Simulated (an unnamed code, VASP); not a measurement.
# Li2MnO3: VASP beside the unnamed code

Wanted: the spread between two codes on one cell, functional and k mesh. The cell is taken from a series of runs on this material, whose earlier steps may have relaxed, scaled, displaced or heated it; both programs get it as it stands.

Calculated with the unnamed code; plane waves, with VASP 6.6.1 beside it; PBE0.

## 1. Set-up

The structure is monoclinic, space group C2/m (No. 12). The conventional cell has a = 4.917 Å, b = 8.507 Å, c = 5.012 Å, α = 90.00°, β = 109.38°, γ = 90.00°. Nearest to Mn lie 6 O at 1.90 to 1.92 Å. O has 2 Mn at 1.90 to 1.91 Å and 4 Li at 2.03 to 2.15 Å nearest. Nearest to O lie 2 Mn at 1.92 Å and 4 Li at 2.00 to 2.10 Å. Li has 6 O at 2.03 to 2.15 Å nearest. Nearest to Li lie 6 O at 2.00 to 2.14 Å. Nearest to Li lie 6 O at 2.05 to 2.06 Å. Farther neighbours and most contacts between anions are not listed.

## 2. The unnamed code: single point, PBE0

The unnamed code runs on its default PAW (the set named soft_2) files.

A single point takes one fixed geometry, so differences don't come from the geometry; what else differs is listed under the comparison.

File input.yaml:

```yaml
crystal:
  lattice:
    - [2.4583, -4.25325, 0.0]
    - [2.4583, 4.25325, 0.0]
    - [-1.6627116951, 0.0, 4.7278458846]
  atoms:
    - { symbol: Mn, position: [0.1670770178, 0.8329229822, 0.0], spin: 3.0 }
    - { symbol: Mn, position: [0.8329229822, 0.1670770178, 0.0], spin: 3.0 }
    - { symbol: O, position: [0.5754818881, 0.9320966745, 0.2243971655] }
    - { symbol: O, position: [0.0679033255, 0.4245181119, 0.7756028345] }
    - { symbol: O, position: [0.4245181119, 0.0679033255, 0.7756028345] }
    - { symbol: O, position: [0.9320966745, 0.5754818881, 0.2243971655] }
    - { symbol: O, position: [0.7801605965, 0.7801605965, 0.7724624046] }
    - { symbol: O, position: [0.2198394035, 0.2198394035, 0.2275375954] }
    - { symbol: Li, position: [0.6613275899, 0.3386724101, 0.5] }
    - { symbol: Li, position: [0.3386724101, 0.6613275899, 0.5] }
    - { symbol: Li, position: [0.0, 0.0, 0.5] }
    - { symbol: Li, position: [0.5, 0.5, 0.0] }
magnetization:
  spin_polarized: true
kpoints:
  mp_grid: { grid: [3, 3, 3] }
scf:
  lower_state_search: "off"
  occupations: { method: fermi_dirac, width: 0.02 }
hamiltonian:
  xc: pbe0
output:
  efg:
    contact_densities: true
    quadrupole_moments_barn: { Mn: 0.33, O: -0.02558, Li: -0.0401 }
  forces: false
```

Command:

```bash
> dft run input.yaml --threads 4 --pin off --max-ram 24576MiB --backend cpu --events-out ev --progress --plain --runs-dir out
```

Numbers of over 12 decimals in the logs are rounded to 6 here.

The log of the run:

```text
Engine: dft, aarch64-unknown-linux-gnu
Pseudopotentials: kind: paw
Pseudopotential: Mn, paw, valence charge 15, recommended cutoff 420 eV (normal), Mn.paw
Pseudopotential: O, paw, valence charge 6, recommended cutoff 420 eV (normal), O.paw
Pseudopotential: Li, paw, valence charge 3, recommended cutoff 420 eV (normal), Li.paw
Functional definition: PBE0
  parameter a = 0.25
  parameter kappa = 0.804
  parameter beta = 0.066725
  exchange = (1 - a)*pbe_x(kappa = kappa, mu = beta*pi^2/3) + a*exact_x
  correlation = pbe_c(beta = beta)
Crystal: 12 atoms, lattice volume = 98.866 Å³
Basis set: ecut = 420 eV, 1953 PW (Γ)
Bands: 54, of which v1, the nominal top of the filled ones, is band 39 counted from 1 (38 counted from 0)
Symmetry: 4 space group operations
Space group: C2/m (ITA 12), of the structure as read, at distance tolerance 4.6e-5 Å
Magnetic group: BNS 12.58 (UNI 65), of the structure as read, at distance tolerance 4.6e-5 Å
k-points: 10 of 27
Non-local potential: Mn, projectors of the file, l = 0: 3, l = 1: 2, l = 2: 3, l = 3: 1
Non-local potential: O, projectors of the file, l = 0: 2, l = 1: 2, l = 2: 1
Non-local potential: Li, projectors of the file, l = 0: 3, l = 1: 2, l = 2: 1
PAW form: soft (Blöchl's): semilocal exchange-correlation on the pseudo side does not see the compensation charge
PAW frozen core: Mn, regenerated for the run's functional, and the local potential with it (the file was generated under x = pbe(κ = 0.804, μ = 0.219515), c = pbe(β = 0.066725))
PAW frozen core: O, regenerated for the run's functional, and the local potential with it (the file was generated under x = pbe(κ = 0.804, μ = 0.219515), c = pbe(β = 0.066725))
PAW one-centre angular grid: Mn, 590 points (default); XC on 64 Gauss nodes
PAW one-centre angular grid: O, 110 points (default); XC on 64 Gauss nodes
PAW one-centre angular grid: Li, 110 points (default); XC on 64 Gauss nodes
Initial density: superposition of atomic densities (chi_scale 0.1, normalization cell, long waves kept (reshape's long-wave potential 0.08 eV rms))
Starting moments: Σ|m| = 6 μB on 2 of 12 sites
Initial wavefunctions: pseudopotential atomic-orbital guess
Functional: x = pbe(κ = 0.804, μ = 0.219515), c = pbe(β = 0.066725), warm-up for x = 0.75 pbe(κ = 0.804, μ = 0.219515) + 0.25 exact, c = pbe(β = 0.066725)
SCF iter   1: F=—  HF=-12038.025876 eV  |F-HF|=—  |Δ(HF+E_count)|=         —  Δρ=2.50e-1 (↑1.33e-1 ↓2.50e-1)  dr2=1.49e2  dr2_m=3.89e0  M=3.585 μB ∫|m|=4.048 μB  β_m=0.30  ethr=1.00e-1  ⟨swp⟩=6.8  Hψ=3227  notcnv=0
preconditioner: auto → Kerker (q_TF=auto, 2.623 Å⁻¹)  [metal: Δε(μ)=0.030 eV  Ē_g=12.981 eV  σ=0.020 eV  W_gap=0.35  n_scr=26 (ndim 8)  ℏωp=27.4 eV  f_vac=0.000  D(μ)=12.75/eV (n_scr^D=188)]
spin=Collinear: Kerker preconditioning applied to the charge; magnetization (m = ρ↑ − ρ↓) channel mixes plain (no charge-response kernel on spin).
SCF iter   2: F=—  HF=-12033.276902 eV  |F-HF|=—  |Δ(HF+E_count)|=    4.75e0  Δρ=9.30e-2 (↑9.18e-2 ↓9.30e-2)  dr2=2.50e1  dr2_m=5.49e-1  M=6.000 μB ∫|m|=6.207 μB  β_m=0.30  ethr=1.00e-1  ⟨swp⟩=3.1  Hψ=2366  notcnv=0
preconditioner: auto → none  [insulator: Δε(μ)=1.384 eV  Ē_g=14.158 eV  σ=0.020 eV  W_gap=1.00  n_scr=26 (ndim 8)  ℏωp=27.4 eV  f_vac=0.000  D(μ)=0.00/eV (n_scr^D=0)]
SCF iter   3: F=—  HF=-12030.069271 eV  |F-HF|=—  |Δ(HF+E_count)|=    3.21e0  Δρ=4.84e-2 (↑4.23e-2 ↓4.84e-2)  dr2=5.87e0  dr2_m=2.56e-1  M=6.000 μB ∫|m|=6.239 μB  β_m=0.30  ethr=3.21e-2  ⟨swp⟩=2.0  Hψ=2160  notcnv=0
Mixer restart at iter 3: flushing history
spin-set hold released at iteration 3 (the charge has settled, or the pull on large starting moments outlasts its swing): the magnetisation degrees of freedom join the quasi-Newton model from the next iteration; the mixer history was flushed
SCF iter   4: F=—  HF=-12030.725394 eV  |F-HF|=—  |Δ(HF+E_count)|=   6.56e-1  Δρ=4.79e-2 (↑4.79e-2 ↓4.73e-2)  dr2=9.14e0  dr2_m=1.19e-1  M=6.000 μB ∫|m|=6.188 μB  β_m=0.23  ethr=7.52e-3  ⟨swp⟩=4.4  Hψ=2771  notcnv=0  defer=4
iter 5 solved again at ethr=5.86e-4 eV; its pass at ethr=7.52e-3 eV (dr2=4.57e-1 eV) is discarded
SCF iter   5: F=—  HF=-12029.808569 eV  |F-HF|=—  |Δ(HF+E_count)|=   9.17e-1  Δρ=2.06e-2 (↑1.72e-2 ↓2.06e-2)  dr2=4.83e-1  dr2_m=1.42e-1  M=6.000 μB ∫|m|=6.244 μB  β_m=0.17  ethr=5.86e-4  ⟨swp⟩=4.5  Hψ=4639  notcnv=0  defer=12
SCF iter   6: F=—  HF=-12029.995831 eV  |F-HF|=—  |Δ(HF+E_count)|=   1.87e-1  Δρ=1.10e-2 (↑1.10e-2 ↓9.62e-3)  dr2=7.10e-2  dr2_m=5.80e-2  M=6.000 μB ∫|m|=6.235 μB  β_m=0.32  ethr=5.86e-4  ⟨swp⟩=3.1  Hψ=2392  notcnv=0  defer=4
SCF iter   7: F=—  HF=-12030.212103 eV  |F-HF|=—  |Δ(HF+E_count)|=   2.16e-1  Δρ=3.24e-3 (↑1.10e-3 ↓3.24e-3)  dr2=1.52e-2  dr2_m=2.45e-3  M=6.000 μB ∫|m|=6.218 μB  β_m=0.40  ethr=9.11e-5  ⟨swp⟩=5.6  Hψ=3394  notcnv=0  defer=14
[...]
SCF iter   8: F=-12028.366537 eV  HF=-12028.366555 eV  |F-HF|=1.75e-5  |Δ(HF+E_count)|=   7.98e-5  Δρ=2.07e-4 (↑2.07e-4 ↓1.55e-4)  dr2=2.51e-5  dr2_m=2.34e-5  M=6.000 μB ∫|m|=6.550 μB  ethr=3.91e-7  ⟨swp⟩=3.5  Hψ=2117  notcnv=0  defer=7
SCF 2 stopped early in 8 iterations: F = -12028.366537 eV  dr2 = 2.51e-5
  greatest PAW one-centre occupation: 1.000 electrons in one spin orbital (limit 2), on the Mn atom at site 1 (counted from 0), in its partial waves of l = 1
[...]
SCF iter   6: F=—  HF=-12028.365629 eV  |F-HF|=—  |Δ(HF+E_count)|=   9.08e-7  Δρ=1.73e-5 (↑1.10e-5 ↓1.73e-5)  dr2=2.42e-7  dr2_m=1.26e-7  M=6.000 μB ∫|m|=6.555 μB  β_m=0.47  ethr=4.74e-10  ⟨swp⟩=3.8  Hψ=2722  notcnv=0  defer=1
iter 7 solved again at ethr=1.10e-11 eV; its pass at ethr=2.95e-10 eV (dr2=8.62e-9 eV) is discarded
SCF iter   7: F=-12028.365629 eV  HF=-12028.365629 eV  |F-HF|=2.32e-9  |Δ(HF+E_count)|=   5.37e-8  Δρ=6.02e-6 (↑4.80e-6 ↓6.02e-6)  dr2=9.89e-9  dr2_m=2.49e-8  M=6.000 μB ∫|m|=6.555 μB  ethr=1.10e-11  ⟨swp⟩=4.6  Hψ=4668  notcnv=0  defer=7
SCF 3 converged in 7 iterations: F = -12028.365629 eV  dr2 = 9.89e-9
hybrid outer 2: dexx = +1.842e-5 eV, tail = 7.69e-7 eV, Δε = 1.32e-2 eV (about 5.85e-4 eV left of the loop's levels)
this state was not tested for a lower state beside it, because the functional holds exact exchange (a hybrid, or Hartree-Fock), whose exchange loop this test does not read (fock_operator); the stability check (scf.self_checks: high) cannot read this state: a pseudopotential is PAW: the check reads norm-conserving sets alone
hybrid SCF converged: 2 outer / 15 inner (+10 warm-up), last move |dexx| = 1.84e-5 eV, tail = 7.69e-7 eV
Magnetization: 6.0000 μB (42.0000 up, 36.0000 down)
Absolute magnetization: 6.5819 μB (∫|ρ↑−ρ↓|, with the PAW one-centre terms)
Spin contamination: 0.1163 ħ² per cell (⟨S²⟩ above its minimum at these occupations)
Per-site moments (μB) at R_I (Å): [(2.629566, 0.784883), (2.629566, 0.784883), (0.00355413, 0.784883), (0.00355413, 0.784883), (0.00355413, 0.784883), (0.00355413, 0.784883), (0.00535514, 0.790316), (0.00535514, 0.790316), (0.000386246, 0.837754), (0.000386246, 0.837754), (0.000421465, 0.826254), (0.00333049, 0.844486)]
Free energy (F): -12028.365630 eV
Frozen-core exchange: fock
Harris-Foulkes:  -12028.365630 eV  (|F-HF|=2.32e-9)
Internal energy: -12028.365630 eV  (E = F + TS)
E sigma→0 (E₀):  -12028.365630 eV
Fermi energy:    8.219314 eV
--- Per-component energies (eV) ---
  E_band       = -1194.880628
  E_kinetic    = 1751.416809
  E_local      = -7504.895352  (includes V_loc(G=0)·N_el)
  E_nonlocal   = 619.157094
  E_hartree    = 2961.611641
  E_xc         = -555.229141
  E_vxc        = -709.625398  (∫ρ·V_xc dr)
  E_exx        = -324.659866  (= α·E_x^exact, valence–valence)
  E_paw        = -3458.582127  (= ΣΔE_a)
  E_vpaw       = -624.863355  (= ΣTr[D̂ρ^β])
  E_aug_tail   = 0.014548  (compensation charges beyond the density's cutoff)
  E_ewald      = -5516.650641
  E_core_change = -0.548594  (= ΣΔE_core)
  E_smearing   = -0.000000  (= −TS)
  E_closure    = -0.000000  (closes the sum)
  Σ components = -12028.365630   (vs F -12028.365630, Δ=1.82e-12)
--- PAW observables at the nuclei: V_zz in 10²¹ V/m², potentials from the cell's mean, atoms counted from 1 ---
  atom   1  Mn V_zz =    +0.419776   η = 0.2841   by run symmetry: allowed   C_q = +3.3495 MHz
            electrostatic potential = -3024.888374 V   contact ρ = 87720.793730 e/Å³   contact ρ_s (e/Å³): all electrons -2.257654, valence +4.564118
  atom   2  Mn V_zz =    +0.419776   η = 0.2841   by run symmetry: allowed   C_q = +3.3495 MHz
            electrostatic potential = -3024.888374 V   contact ρ = 87720.793730 e/Å³   contact ρ_s (e/Å³): all electrons -2.257654, valence +4.564118
  atom   3  O  V_zz =    -7.206986   η = 0.3659   by run symmetry: allowed   C_q = +4.4577 MHz
            electrostatic potential = -622.943407 V   contact ρ = 2153.158284 e/Å³   contact ρ_s (e/Å³): all electrons +0.079744, valence +0.086915
  atom   4  O  V_zz =    -7.206986   η = 0.3659   by run symmetry: allowed   C_q = +4.4577 MHz
            electrostatic potential = -622.943407 V   contact ρ = 2153.158284 e/Å³   contact ρ_s (e/Å³): all electrons +0.079744, valence +0.086915
  atom   5  O  V_zz =    -7.206986   η = 0.3659   by run symmetry: allowed   C_q = +4.4577 MHz
            electrostatic potential = -622.943407 V   contact ρ = 2153.158284 e/Å³   contact ρ_s (e/Å³): all electrons +0.079744, valence +0.086915
  atom   6  O  V_zz =    -7.206986   η = 0.3659   by run symmetry: allowed   C_q = +4.4577 MHz
            electrostatic potential = -622.943407 V   contact ρ = 2153.158284 e/Å³   contact ρ_s (e/Å³): all electrons +0.079744, valence +0.086915
  atom   7  O  V_zz =    -7.014090   η = 0.3238   by run symmetry: allowed   C_q = +4.3384 MHz
            electrostatic potential = -622.928867 V   contact ρ = 2152.932334 e/Å³   contact ρ_s (e/Å³): all electrons +0.065316, valence +0.076151
  atom   8  O  V_zz =    -7.014090   η = 0.3238   by run symmetry: allowed   C_q = +4.3384 MHz
            electrostatic potential = -622.928867 V   contact ρ = 2152.932334 e/Å³   contact ρ_s (e/Å³): all electrons +0.065316, valence +0.076151
  atom   9  Li V_zz =    +0.073033   η = 0.2064   by run symmetry: allowed   C_q = -0.0708 MHz
            electrostatic potential = -171.813592 V   contact ρ = 94.012030 e/Å³   contact ρ_s (e/Å³): all electrons +0.027197, valence +0.026670
  atom  10  Li V_zz =    +0.073033   η = 0.2064   by run symmetry: allowed   C_q = -0.0708 MHz
            electrostatic potential = -171.813592 V   contact ρ = 94.012030 e/Å³   contact ρ_s (e/Å³): all electrons +0.027197, valence +0.026670
  atom  11  Li V_zz =    -0.136563   η = 0.0686   by run symmetry: allowed   C_q = +0.1324 MHz
            electrostatic potential = -171.850077 V   contact ρ = 94.026872 e/Å³   contact ρ_s (e/Å³): all electrons +0.028092, valence +0.027605
  atom  12  Li V_zz =    -0.014013   η = 0.9786   by run symmetry: allowed   C_q = +0.0136 MHz
            electrostatic potential = -172.332948 V   contact ρ = 94.093941 e/Å³   contact ρ_s (e/Å³): all electrons +0.057965, valence +0.056958
--- Band table (eV; the first three rows and the last of 20) ---
  k-point 0 ↑: bands = [... 35 lower, 4.5612, 4.6704, 5.0064, 5.0824, 5.6212, 5.8237, 5.8314, 10.9935]
  k-point 1 ↑: bands = [... 35 lower, 4.5852, 4.6341, 5.0321, 5.0366, 5.1960, 5.7608, 5.7711, 10.9912]
  k-point 2 ↑: bands = [... 35 lower, 4.6822, 4.7873, 5.0388, 5.1312, 5.2043, 5.6729, 5.7878, 10.7688]
  k-point 9 ↓: bands = [... 35 lower, 5.5044, 11.1939, 11.3789, 11.5565, 11.7729, 11.9755, 12.0593, 12.7768]
  guard bands above this table: 11 of the run's 54 bands. The solve was not asked for them (output.publish_guard_bands: true or output.eigenvalues: true publishes all)
```

Elapsed: 34 s, on 4 threads of Arm Neoverse V1, shared host; peak memory 1.3 GiB.

In the SCF lines HF is the Harris–Foulkes energy and dr2 the Hartree energy of the density residual, in eV; the loop may stop once dr2 is under the threshold and the program's other checks hold. Hψ counts applications of the Hamiltonian.

(Part 1 of 2 ends here.)

[Lines on the potential files, build, host, timing and source positions are cut from VASP's logs without a mark.]

[Logs are printed without paths, hosts, clocks, repeated set-up lines and the standing remarks that a program may print on its own settings, such as how far it seeks lower states.]

[Hosts, paths, dates, database ids (printed as entryN), source tags and the programs' standing remarks are cut or masked in the printed files.]

[VASP runs that did not converge can be left out without a line of their own.]
